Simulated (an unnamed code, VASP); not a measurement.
# MoCl6: VASP beside the unnamed code

Wanted: the spread between two codes on one cell, functional and k mesh. The cell is taken from a series of runs on this material, whose earlier steps may have relaxed, scaled, displaced or heated it; both programs get it as it stands.

Method: plane waves, with VASP 6.6.1 beside it; HSE06, in the unnamed code.

## 1. The structure

The structure is trigonal, space group P-31m (No. 162). The conventional cell has a = 6.173 Å, b = 6.173 Å, c = 5.416 Å, α = 90.00°, β = 90.00°, γ = 120.00°. Nearest to Mo lie 6 Cl at 2.29 Å. Nearest to Cl lie 1 Mo at 2.29 Å. Farther neighbours and most contacts between anions are not listed.

## 2. The unnamed code: single point, HSE06

Unnamed-code runs on PAW files that the input asks for by source.

With cell and atoms fixed, the geometry can't cause a difference; cores, projectors, grids and the points listed under the comparison can.

input.yaml reads:

```yaml
crystal:
  lattice:
    - [6.1734763146, 0.0, 0.0]
    - [-3.0867381573, 5.3463873181, 0.0]
    - [0.0, 0.0, 5.41591942]
  atoms:
    - { symbol: Mo, position: [0.0, 0.0, 0.5] }
    - { symbol: Cl, position: [0.30360714, 0.30360714, 0.2554997936] }
    - { symbol: Cl, position: [1.0, 0.69639286, 0.2554997936] }
    - { symbol: Cl, position: [0.69639286, 0.0, 0.2554997936] }
    - { symbol: Cl, position: [1.0, 0.30360714, 0.7445002064] }
    - { symbol: Cl, position: [0.30360714, 0.0, 0.7445002064] }
    - { symbol: Cl, position: [0.69639286, 0.69639286, 0.7445002064] }
kpoints:
  mp_grid: { grid: [2, 2, 2] }
hamiltonian:
  xc: hse06
  pseudopotentials: { kind: paw, source: dft }
scf:
  occupations: { method: fixed }
  n_extra_bands: 6
  lower_state_search: "off"
  convergence: { dr2_threshold: 1.0e-09 }
output:
  eigenvalues: true
```

The run is started by

```
dft run input.yaml --threads 4 --pin off --max-ram 18432MiB --backend cpu --events-out ev --progress --plain --runs-dir out
```

Numbers of over 12 decimals in the logs are rounded to 6 here.

Log:

```text
scf.n_extra_bands = 6 over 28 filled bands (N_el = 56.0): the run solves 34 bands
exact exchange: scf.exx.singularity resolves to wigner_seitz, which cuts the screened interaction at the faces of the exchange supercell's Wigner-Seitz cell, so that each pair interacts once, at the shortest of its separations (the periodic images that this leaves out come, for a point-like exchange hole, to about 0.001 eV on a filled level). The cut falls within the interaction's reach, and what an exchange supercel [...]
Engine: dft, aarch64-unknown-linux-gnu
Pseudopotentials: kind: paw
Pseudopotential: Mo, paw, valence charge 14, recommended cutoff 500 eV (normal), Mo.paw
Pseudopotential: Cl, paw, valence charge 7, recommended cutoff 660 eV (normal), Cl.paw
Functional definition: HSE06
  parameter a = 0.25
  parameter omega = 0.11/bohr
  exchange = pbe_x - a*pbe_x_sr(omega) + a*exact_x_sr(omega)
  correlation = pbe_c
davidson cushion auto → on  (no smearing: the cushion is to keep the highest requested band from converging to the state above it; pin scf.eigensolver.cushion to override)
Crystal: 7 atoms, lattice volume = 178.757 Å³
Basis set: ecut = 660 eV, 6845 PW (Γ)
Bands: 34, of which v1, the nominal top of the filled ones, is band 28 counted from 1 (27 counted from 0)
Symmetry: 12 space group operations
Space group: P-31m (ITA 162), of the structure as read, at distance tolerance 5.6e-5 Å
k-points: 4 of 8
Non-local potential: Mo, projectors of the file, l = 0: 3, l = 1: 3, l = 2: 2, l = 3: 2
Non-local potential: Cl, projectors of the file, l = 0: 2, l = 1: 2, l = 2: 2, l = 3: 1
PAW form: soft (Blöchl's): semilocal exchange-correlation on the pseudo side does not see the compensation charge
PAW frozen core: Mo, regenerated for the run's functional, and the local potential with it (the file was generated under x = pbe(κ = 0.804, μ = 0.219515), c = pbe(β = 0.066725))
PAW frozen core: Cl, regenerated for the run's functional, and the local potential with it (the file was generated under x = pbe(κ = 0.804, μ = 0.219515), c = pbe(β = 0.066725))
PAW one-centre angular grid: Mo, 590 points (default); XC on 64 Gauss nodes
PAW one-centre angular grid: Cl, 194 points (default); XC on 64 Gauss nodes
Initial density: superposition of atomic densities (chi_scale 0.1, normalization cell, long waves kept (reshape's long-wave potential 0.04 eV rms))
Initial wavefunctions: pseudopotential atomic-orbital guess
Functional: x = pbe(κ = 0.804, μ = 0.219515), c = pbe(β = 0.066725), warm-up for x = pbe(κ = 0.804, μ = 0.219515) + 0.25 (exact − pbe) at short range (hse, ω = 0.207870 Å⁻¹), c = pbe(β = 0.066725); HSE06 as pw.x's `hse` composes it (authors' and Libxc's form: `xc: wpbeh`)
SCF iter   1: F=—  HF=-11438.724355 eV  |F-HF|=—  |Δ(HF+E_count)|=         —  Δρ=4.69e-2  dr2=3.31e0  ethr=1.00e-1  ⟨swp⟩=6.2  Hψ=397  notcnv=0
preconditioner: auto → none  [insulator: Δε(μ)=0.778 eV  Ē_g=8.526 eV  n_scr=26 (ndim 8)  ℏωp=19.2 eV  f_vac=0.038]
SCF iter   2: F=—  HF=-11438.983023 eV  |F-HF|=—  |Δ(HF+E_count)|=   2.59e-1  Δρ=4.31e-2  dr2=7.25e0  ethr=5.91e-3  ⟨swp⟩=4.5  Hψ=415  notcnv=0  defer=1
SCF iter   3: F=—  HF=-11438.475503 eV  |F-HF|=—  |Δ(HF+E_count)|=   5.08e-1  Δρ=3.36e-2  dr2=4.72e0  ethr=5.91e-3  ⟨swp⟩=3.8  Hψ=355  notcnv=0
SCF iter   4: F=—  HF=-11438.011902 eV  |F-HF|=—  |Δ(HF+E_count)|=   4.64e-1  Δρ=1.22e-2  dr2=4.20e-1  ethr=5.91e-3  ⟨swp⟩=2.0  Hψ=300  notcnv=0
SCF iter   5: F=—  HF=-11437.967618 eV  |F-HF|=—  |Δ(HF+E_count)|=   4.43e-2  Δρ=4.09e-3  dr2=5.86e-2  ethr=7.50e-4  ⟨swp⟩=3.0  Hψ=308  notcnv=0  defer=1
iter 6 solved again at ethr=4.80e-6 eV; its pass at ethr=1.05e-4 eV (dr2=2.69e-3 eV) is discarded
SCF iter   6: F=—  HF=-11437.962526 eV  |F-HF|=—  |Δ(HF+E_count)|=   5.09e-3  Δρ=9.88e-4  dr2=2.46e-3  ethr=4.80e-6  ⟨swp⟩=4.5  Hψ=713  notcnv=0  defer=2
SCF iter   7: F=—  HF=-11437.962274 eV  |F-HF|=—  |Δ(HF+E_count)|=   2.52e-4  Δρ=3.37e-4  dr2=2.60e-4  ethr=4.39e-6  ⟨swp⟩=3.2  Hψ=340  notcnv=0
SCF iter   8: F=-11437.962185 eV  HF=-11437.962194 eV  |F-HF|=9.65e-6  |Δ(HF+E_count)|=   7.96e-5  Δρ=8.30e-5  dr2=1.22e-5  ethr=4.65e-7  ⟨swp⟩=3.5  Hψ=377  notcnv=0
SCF 1 stopped early in 8 iterations: F = -11437.962185 eV  dr2 = 1.22e-5
  greatest PAW one-centre occupation: 0.985 electrons in one spin orbital (limit 2), on the Mo atom at site 0 (counted from 0), in its partial waves of l = 0
Initial density: handed on by an earlier stage of this run
Initial wavefunctions: those handed on with the density
Functional: x = pbe(κ = 0.804, μ = 0.219515) + 0.25 (exact − pbe) at short range (hse, ω = 0.207870 Å⁻¹), c = pbe(β = 0.066725); HSE06 as pw.x's `hse` composes it (authors' and Libxc's form: `xc: wpbeh`)
Exchange kernel: α = 0.2500, screened, ω = 0.2079 Å⁻¹, Wigner–Seitz truncation, v(0) = 961.9161 eV·Å³, q-mesh 2×2×2, nearest image of the exchange supercell L = 10.83 Å, pair-density grid 36×36×30, without the augmentation charges, whose exchange is taken in its separable form by FFT convolution over the k-point mesh (sized by the pseudopotential files, 45×45×48 at the most), smooth part of the exact exchange by density-matrix convolution
Frozen-core exchange: fock
SCF iter   1: F=—  HF=-11443.345711 eV  |F-HF|=—  |Δ(HF+E_count)|=         —  Δρ=1.68e-2  dr2=1.37e0  ethr=2.18e-7  ⟨swp⟩=9.8  Hψ=884  notcnv=0
preconditioner: auto → none  [insulator: Δε(μ)=2.193 eV  Ē_g=10.260 eV  n_scr=26 (ndim 8)  ℏωp=19.2 eV  f_vac=0.056]
[...]
SCF iter   6: F=—  HF=-11443.152433 eV  |F-HF|=—  |Δ(HF+E_count)|=   6.93e-4  Δρ=3.08e-4  dr2=2.90e-4  ethr=8.00e-8  ⟨swp⟩=4.2  Hψ=460  notcnv=0
SCF iter   7: F=-11443.152381 eV  HF=-11443.152385 eV  |F-HF|=3.34e-6  |Δ(HF+E_count)|=   4.83e-5  Δρ=3.20e-5  dr2=9.35e-6  ethr=8.00e-8  ⟨swp⟩=3.0  Hψ=355  notcnv=0
SCF 2 stopped early in 7 iterations: F = -11443.152381 eV  dr2 = 9.35e-6
  greatest PAW one-centre occupation: 0.984 electrons in one spin orbital (limit 2), on the Mo atom at site 0 (counted from 0), in its partial waves of l = 0
hybrid outer 1: dexx = +2.448e-2 eV, tail = 3.01e-5 eV
Exchange kernel: α = 0.2500, screened, ω = 0.2079 Å⁻¹, Wigner–Seitz truncation, v(0) = 961.9161 eV·Å³, q-mesh 2×2×2, nearest image of the exchange supercell L = 10.83 Å, pair-density grid 36×36×30, without the augmentation charges, whose exchange is taken in its separable form by FFT convolution over the k-point mesh (sized by the pseudopotential files, 45×45×48 at the most), smooth part of the exact exchange by density-matrix convolution
Frozen-core exchange: fock
SCF iter   1: F=—  HF=-11443.152089 eV  |F-HF|=—  |Δ(HF+E_count)|=         —  Δρ=4.62e-5  dr2=2.47e-6  ethr=2.69e-7  ⟨swp⟩=3.0  Hψ=313  notcnv=0
preconditioner: auto → none  [insulator: Δε(μ)=1.707 eV  Ē_g=9.943 eV  n_scr=26 (ndim 8)  ℏωp=19.2 eV  f_vac=0.060]
SCF iter   2: F=—  HF=-11443.152090 eV  |F-HF|=—  |Δ(HF+E_count)|=   1.06e-6  Δρ=2.21e-5  dr2=1.46e-6  ethr=3.83e-9  ⟨swp⟩=4.5  Hψ=411  notcnv=0
SCF iter   3: F=—  HF=-11443.152090 eV  |F-HF|=—  |Δ(HF+E_count)|=   1.88e-7  Δρ=7.70e-6  dr2=1.72e-7  ethr=2.32e-9  ⟨swp⟩=2.0  Hψ=300  notcnv=0
iter 4 solved again at ethr=1.13e-12 eV; its pass at ethr=2.80e-10 eV (dr2=6.30e-10 eV) is discarded
SCF iter   4: F=—  HF=-11443.152090 eV  |F-HF|=—  |Δ(HF+E_count)|=   1.92e-8  Δρ=9.68e-7  dr2=2.70e-8  ethr=1.77e-12 (applied; sched 1.13e-12)  ⟨swp⟩=4.8  Hψ=808  notcnv=0
eigensolver tolerance schedule calibrated: the retry pair's looser diagonalisation under-reported the residual by θ = 0.30 (0.12/decade); ethr = c·dr2/N_el runs at the constant in force after the calibration composes with the one it found (an armed cap, an earlier calibration), c = 6.5e-2
SCF iter   5: F=—  HF=-11443.152090 eV  |F-HF|=—  |Δ(HF+E_count)|=   1.07e-7  Δρ=4.17e-6  dr2=8.03e-8  ethr=1.04e-12  ⟨swp⟩=6.0  Hψ=557  notcnv=0  defer=3
SCF iter   6: F=—  HF=-11443.152090 eV  |F-HF|=—  |Δ(HF+E_count)|=   1.18e-8  Δρ=4.10e-7  dr2=1.61e-9  ethr=1.93e-12 (applied; sched 1.04e-12)  ⟨swp⟩=5.0  Hψ=533  notcnv=0
SCF iter   7: F=-11443.152090 eV  HF=-11443.152090 eV  |F-HF|=1.20e-10  |Δ(HF+E_count)|=   3.06e-9  Δρ=4.93e-7  dr2=2.93e-10  ethr=1.48e-12 (applied; sched 1.04e-12)  ⟨swp⟩=4.0  Hψ=406  notcnv=0  defer=4
SCF 3 converged in 7 iterations: F = -11443.152090 eV  dr2 = 2.93e-10
hybrid outer 2: dexx = +1.646e-6 eV, tail = 3.38e-9 eV, Δε = 1.08e-3 eV (about 1.30e-5 eV left of the loop's levels)
hybrid SCF converged: 2 outer / 14 inner (+8 warm-up), last move |dexx| = 1.65e-6 eV, tail = 3.38e-9 eV
Stability not checked: this state was not tested for a lower state beside it, because the functional holds exact exchange (a hybrid, or Hartree-Fock), whose exchange loop this test does not read (fock_operator; see scf.lower_state_search)
Free energy (F): -11443.152090 eV
Frozen-core exchange: fock
Harris-Foulkes:  -11443.152090 eV  (|F-HF|=1.20e-10)
Internal energy: -11443.152090 eV  (E = F + TS)
E sigma→0 (E₀):  -11443.152090 eV
Fermi energy:    1.570968 eV
--- Per-component energies (eV) ---
  E_band       = -538.177055
  E_kinetic    = 1498.788572
  E_local      = -4002.676001  (includes V_loc(G=0)·N_el)
  E_nonlocal   = 547.722406
  E_hartree    = 1279.391193
  E_xc         = -853.634351
  E_vxc        = -812.072654  (∫ρ·V_xc dr)
  E_exx        = -131.252700  (= α·E_x^exact, valence–valence)
  E_paw        = -6984.865133  (= ΣΔE_a)
  E_vpaw       = -66.216839  (= ΣTr[D̂ρ^β])
  E_aug_tail   = 0.000084  (compensation charges beyond the density's cutoff)
  E_ewald      = -2795.513375
  E_core_change = -1.112785  (= ΣΔE_core)
  E_smearing   = -0.000000  (= −TS)
  E_closure    = 0.000000  (closes the sum)
  Σ components = -11443.152090   (vs F -11443.152090, Δ=1.82e-12)
--- Band table (eV) ---
  k-point 0: bands = [... 24 lower, 0.9811, 1.2190, 1.2190, 1.5710, 3.2784, 3.8850, 3.8850, 6.6704, ... 2 higher]
  k-point 1: bands = [... 24 lower, 1.1438, 1.1438, 1.1662, 1.1662, 3.6225, 3.6225, 3.7321, 7.2671, ... 2 higher]
  k-point 2: bands = [... 24 lower, 0.8751, 1.0157, 1.3183, 1.4215, 3.3703, 3.6807, 4.0977, 6.7788, ... 2 higher]
  k-point 3: bands = [... 24 lower, 0.9534, 0.9857, 1.0729, 1.1621, 3.3614, 3.6633, 4.1612, 6.5883, ... 2 higher]
```

Wall time 18 s (4 threads of Arm Neoverse V1, shared host); peak memory 2.6 GiB.

In the SCF lines HF is the Harris–Foulkes energy and dr2 the Hartree energy of the density residual, in eV; the loop may stop once dr2 is under the threshold and the program's other checks hold. Hψ counts applications of the Hamiltonian.

## 3. VASP: single point, HSE06

The same cell, functional and mesh now go to VASP, with its own data sets.

Lines of VASP's logs that name or quote its potential files are left out.

The run reads the wave functions of an earlier VASP run, which isn't shown here.

INCAR reads:

```
SYSTEM = MoCl6
PREC = Accurate
ENCUT = 400
EDIFF = 1E-06
NELM = 100
ISMEAR = 0
SIGMA = 0.01
LREAL = .FALSE.
ALGO = Normal
LHFCALC = .TRUE.
AEXX = 0.25
GGA = PE
HFSCREEN = 0.208
LASPH = .TRUE.
NBANDS = 35
PRECFOCK = Fast
LORBIT = 11
LWAVE = .FALSE.
LCHARG = .FALSE.
ISIF = 2
```

POSCAR reads:

```
MoCl6
1.0
    6.1734763146      0.0000000000      0.0000000000
   -3.0867381573      5.3463873181      0.0000000000
    0.0000000000      0.0000000000      5.4159194200
Mo Cl
1 6
Direct
    0.0000000000      0.0000000000      0.5000000000
    0.3036071400      0.3036071400      0.2554997936
    0.0000000000      0.6963928600      0.2554997936
    0.6963928600      0.0000000000      0.2554997936
    0.0000000000      0.3036071400      0.7445002064
    0.3036071400      0.0000000000      0.7445002064
    0.6963928600      0.6963928600      0.7445002064
```

KPOINTS reads:

```
Automatic mesh
0
Gamma
2 2 2
0 0 0
```

Potentials, in the order of the species: Mo_sv and Cl (PBE family, release 64).

The run is started by

```
export OMP_NUM_THREADS=4
mpirun -np 1 vasp_std
```

Log:

```text
[banner, memory and clock lines left out]
running    1 mpi-ranks, on    1 nodes
 distrk:  each k-point on    1 cores,    1 groups
 distr:  one band on    1 cores,    1 groups
 Offloading initialized ...    1 GPUs detected
 POSCAR found type information on POSCAR MoCl
 POSCAR found :  2 types and       7 ions
 LDA part: xc-table for (Slater+PW92), standard interpolation
 found WAVECAR, reading the header
 POSCAR, INCAR and KPOINTS ok, starting setup
 FFT: planning ... GRIDC
 FFT: planning ... GRID_SOFT
 FFT: planning ... GRID
 reading WAVECAR
 the WAVECAR file was read successfully
 initial charge from wavefunction
 entering main loop
       N       E                     dE             d eps       ncg     rms          rms(c)
DAV:   1    -0.336420651632E+02   -0.33642E+02   -0.11856E+00   283   0.614E+00    0.394E+00
DAV:   2    -0.334421030447E+02    0.19996E+00   -0.64283E-01   280   0.624E+00    0.196E+00
DAV:   3    -0.334512414186E+02   -0.91384E-02   -0.46093E-02   286   0.186E+00    0.588E-01
DAV:   4    -0.334560234201E+02   -0.47820E-02   -0.18151E-02   292   0.725E-01    0.363E-01
DAV:   5    -0.334539585417E+02    0.20649E-02   -0.68100E-03   286   0.653E-01    0.245E-01
DAV:   6    -0.334542407498E+02   -0.28221E-03   -0.47856E-04   298   0.175E-01    0.127E-01
DAV:   7    -0.334542573257E+02   -0.16576E-04   -0.22039E-04   295   0.101E-01    0.502E-02
DAV:   8    -0.334542335530E+02    0.23773E-04   -0.67607E-05   292   0.656E-02    0.455E-02
DAV:   9    -0.334542378542E+02   -0.43012E-05   -0.66839E-06   298   0.185E-02    0.245E-02
DAV:  10    -0.334542378096E+02    0.44598E-07   -0.30884E-06   263   0.131E-02
   1 F= -.33454238E+02 E0= -.33454238E+02  d E =-.778440E-61
```

Hardware: 1 × NVIDIA H100 80GB HBM3 (shared with other runs) with 1 MPI rank × 4 threads of AMD EPYC 7R13 (Zen 3), shared host.

Parts of OUTCAR (step 3):

```text
ion  position               nearest neighbor table
   1  0.000  0.000  0.500-   2 2.29   3 2.29   5 2.29   7 2.29   6 2.29   4 2.29
   2  0.304  0.304  0.255-   1 2.29
   3  0.000  0.696  0.255-   1 2.29
   4  0.696  0.000  0.255-   1 2.29
   5  0.000  0.304  0.745-   1 2.29
   6  0.304  0.000  0.745-   1 2.29
   7  0.696  0.696  0.745-   1 2.29

  LATTYP: Found a hexagonal cell.
 ALAT       =     6.1734763146
 C/A-ratio  =     0.8772884424

 Subroutine GETGRP returns: Found 12 space group operations
 (whereof 12 operations were pure point group operations)

The static configuration has the point symmetry D_3d.

 Found      4 irreducible k-points:

   k-points           NKPTS =      4   k-points in BZ     NKDIM =      8   number of bands    NBANDS=     35

   dimension x,y,z NGX =    40 NGY =   40 NGZ =   36
   dimension x,y,z NGXF=    80 NGYF=   80 NGZF=   72

   ENCUT  =  400.0 eV  29.40 Ry    5.42 a.u.  10.07 10.07  8.83*2*pi/ulx,y,z

   NELECT =      56.0000    total number of electrons

 k-points in reciprocal lattice and weights: Automatic mesh
   0.00000000  0.00000000  0.00000000       0.125
   0.50000000  0.00000000  0.00000000       0.375
   0.00000000  0.00000000  0.50000000       0.125
   0.50000000  0.00000000  0.50000000       0.375

  exchange ACFDT corr.  =         0.00000000  see jH, gK, PRB 81, 115126

 average (electrostatic) potential at core
       1 -77.9011       2 -89.7624       3 -89.7624       4 -89.7624       5 -89.7624
       6 -89.7624       7 -89.7624

 E-fermi :  -0.1074

 k-point     1 :       0.0000    0.0000    0.0000
  band No.  band energies     occupation
    ...
     24      -0.8185      2.00000
     25      -0.8185      2.00000
     26      -0.5734      2.00000
     27      -0.5734      2.00000
     28      -0.2229      2.00000
     29       1.4898      0.00000
     30       2.0941      0.00000
     31       2.0941      0.00000
     32       4.8907      0.00000
     33       4.8907      0.00000
    ...

 k-point     2 :       0.5000    0.0000    0.0000
  band No.  band energies     occupation
    ...
     24      -0.9246      2.00000
     25      -0.9245      2.00000
     26      -0.7835      2.00000
     27      -0.4763      2.00000
     28      -0.3781      2.00000
     29       1.5810      0.00000
     30       1.8895      0.00000
     31       2.3060      0.00000
     32       4.9991      0.00000
     33       5.4774      0.00000
    ...

 k-point     3 :       0.0000    0.0000    0.5000
  band No.  band energies     occupation
    ...
     24      -0.7569      2.00000
     25      -0.6554      2.00000
     26      -0.6554      2.00000
     27      -0.6321      2.00000
     28      -0.6321      2.00000
     29       1.8327      0.00000
     30       1.8327      0.00000
     31       1.9404      0.00000
     32       5.4889      0.00000
     33       5.4889      0.00000
    ...

  Total       -0.4253079     -0.4253079      0.5739521      0.0000000      0.0000000     -0.0000000
  in kB       -3.8119891     -3.8119891      5.1442706      0.0000000      0.0000000     -0.0000000
  external PRESSURE =      -0.8265692 kB  Pullay stress =       0.0000000 kB

  energy-cutoff  :      400.00
  volume of cell :      178.76
      direct lattice vectors                 reciprocal lattice vectors
     6.173476315  0.000000000  0.000000000     0.161983289  0.093521096 -0.000000000
    -3.086738157  5.346387318  0.000000000     0.000000000  0.187042191  0.000000000
     0.000000000  0.000000000  5.415919420     0.000000000 -0.000000000  0.184640856

 POSITION                                       TOTAL-FORCE (eV/Angst)
 -----------------------------------------------------------------------------------
      0.00000      0.00000      2.70796         0.000000      0.000000     -0.000000
      0.93716      1.62320      1.38377        -0.165576     -0.286785      0.331535
     -2.14958      3.72319      1.38377        -0.165576      0.286785      0.331535
      4.29916      0.00000      1.38377         0.331151      0.000000      0.331535
     -0.93716      1.62320      4.03215         0.165576     -0.286785     -0.331535
      1.87431      0.00000      4.03215        -0.331151      0.000000     -0.331535
      2.14958      3.72319      4.03215         0.165576      0.286785     -0.331535
 -----------------------------------------------------------------------------------
    total drift:                               -0.000000      0.000000     -0.000000

  FREE ENERGIE OF THE ION-ELECTRON SYSTEM (eV)
  ---------------------------------------------------
  free  energy   TOTEN  =       -33.4542378096 eV

  energy  without entropy=      -33.4542378096  energy(sigma->0) =      -33.45423781

 total charge
# of ion       s       p       d       tot
------------------------------------------
    1        2.353   6.297   3.327  11.976
    2        1.608   3.496   0.000   5.104
    3        1.608   3.496   0.000   5.104
    4        1.608   3.496   0.000   5.104
    5        1.608   3.496   0.000   5.104
    6        1.608   3.496   0.000   5.104
    7        1.608   3.496   0.000   5.104
--------------------------------------------------
tot         12.000  27.274   3.327  42.601

[... 1 further part left out ...]
```

This run has no spin polarisation, so a moment on Mo, if there is one, isn't seen.

## 4. Differences

Known differences besides the potentials themselves: exact exchange at q = 0 is treated differently, which shows on coarse meshes; VASP keeps PBE cores, the unnamed code makes them for the functional; fixed occupations in the unnamed code, narrow Gaussian smearing in VASP; the cutoff is 660 eV in the unnamed code and 400 eV in VASP; VASP takes a coarser grid for exact exchange (PRECFOCK = Fast). Total energies have different zeros and are not compared.

The two programs side by side:

```tsv
quantity	unnamed code	VASP	difference
gap on the k mesh (eV)	1.707	1.713	-0.005
```

A gap on the mesh is an upper bound, since the band edges may lie between its points.

## 5. What came out

| Property | Result |
| --- | --- |
| difference in gap on the k mesh (single point, HSE06) | -0.0053 eV |

In words: The difference in gap on the k mesh is -0.0053 eV (single point, HSE06), within the 0.08 eV picked in this series as the mark of a large difference. Such differences can come from data sets, numerical settings and the points named under the comparisons, not from the functional's error against experiment.

[Lines on the potential files, build, host, timing and source positions are cut from VASP's logs without a mark.]

[Logs are printed without paths, hosts, clocks, repeated set-up lines and the standing remarks that a program may print on its own settings, such as how far it seeks lower states.]

[Hosts, paths, dates, database ids (printed as entryN), source tags and the programs' standing remarks are cut or masked in the printed files.]

[VASP runs that did not converge can be left out without a line of their own.]
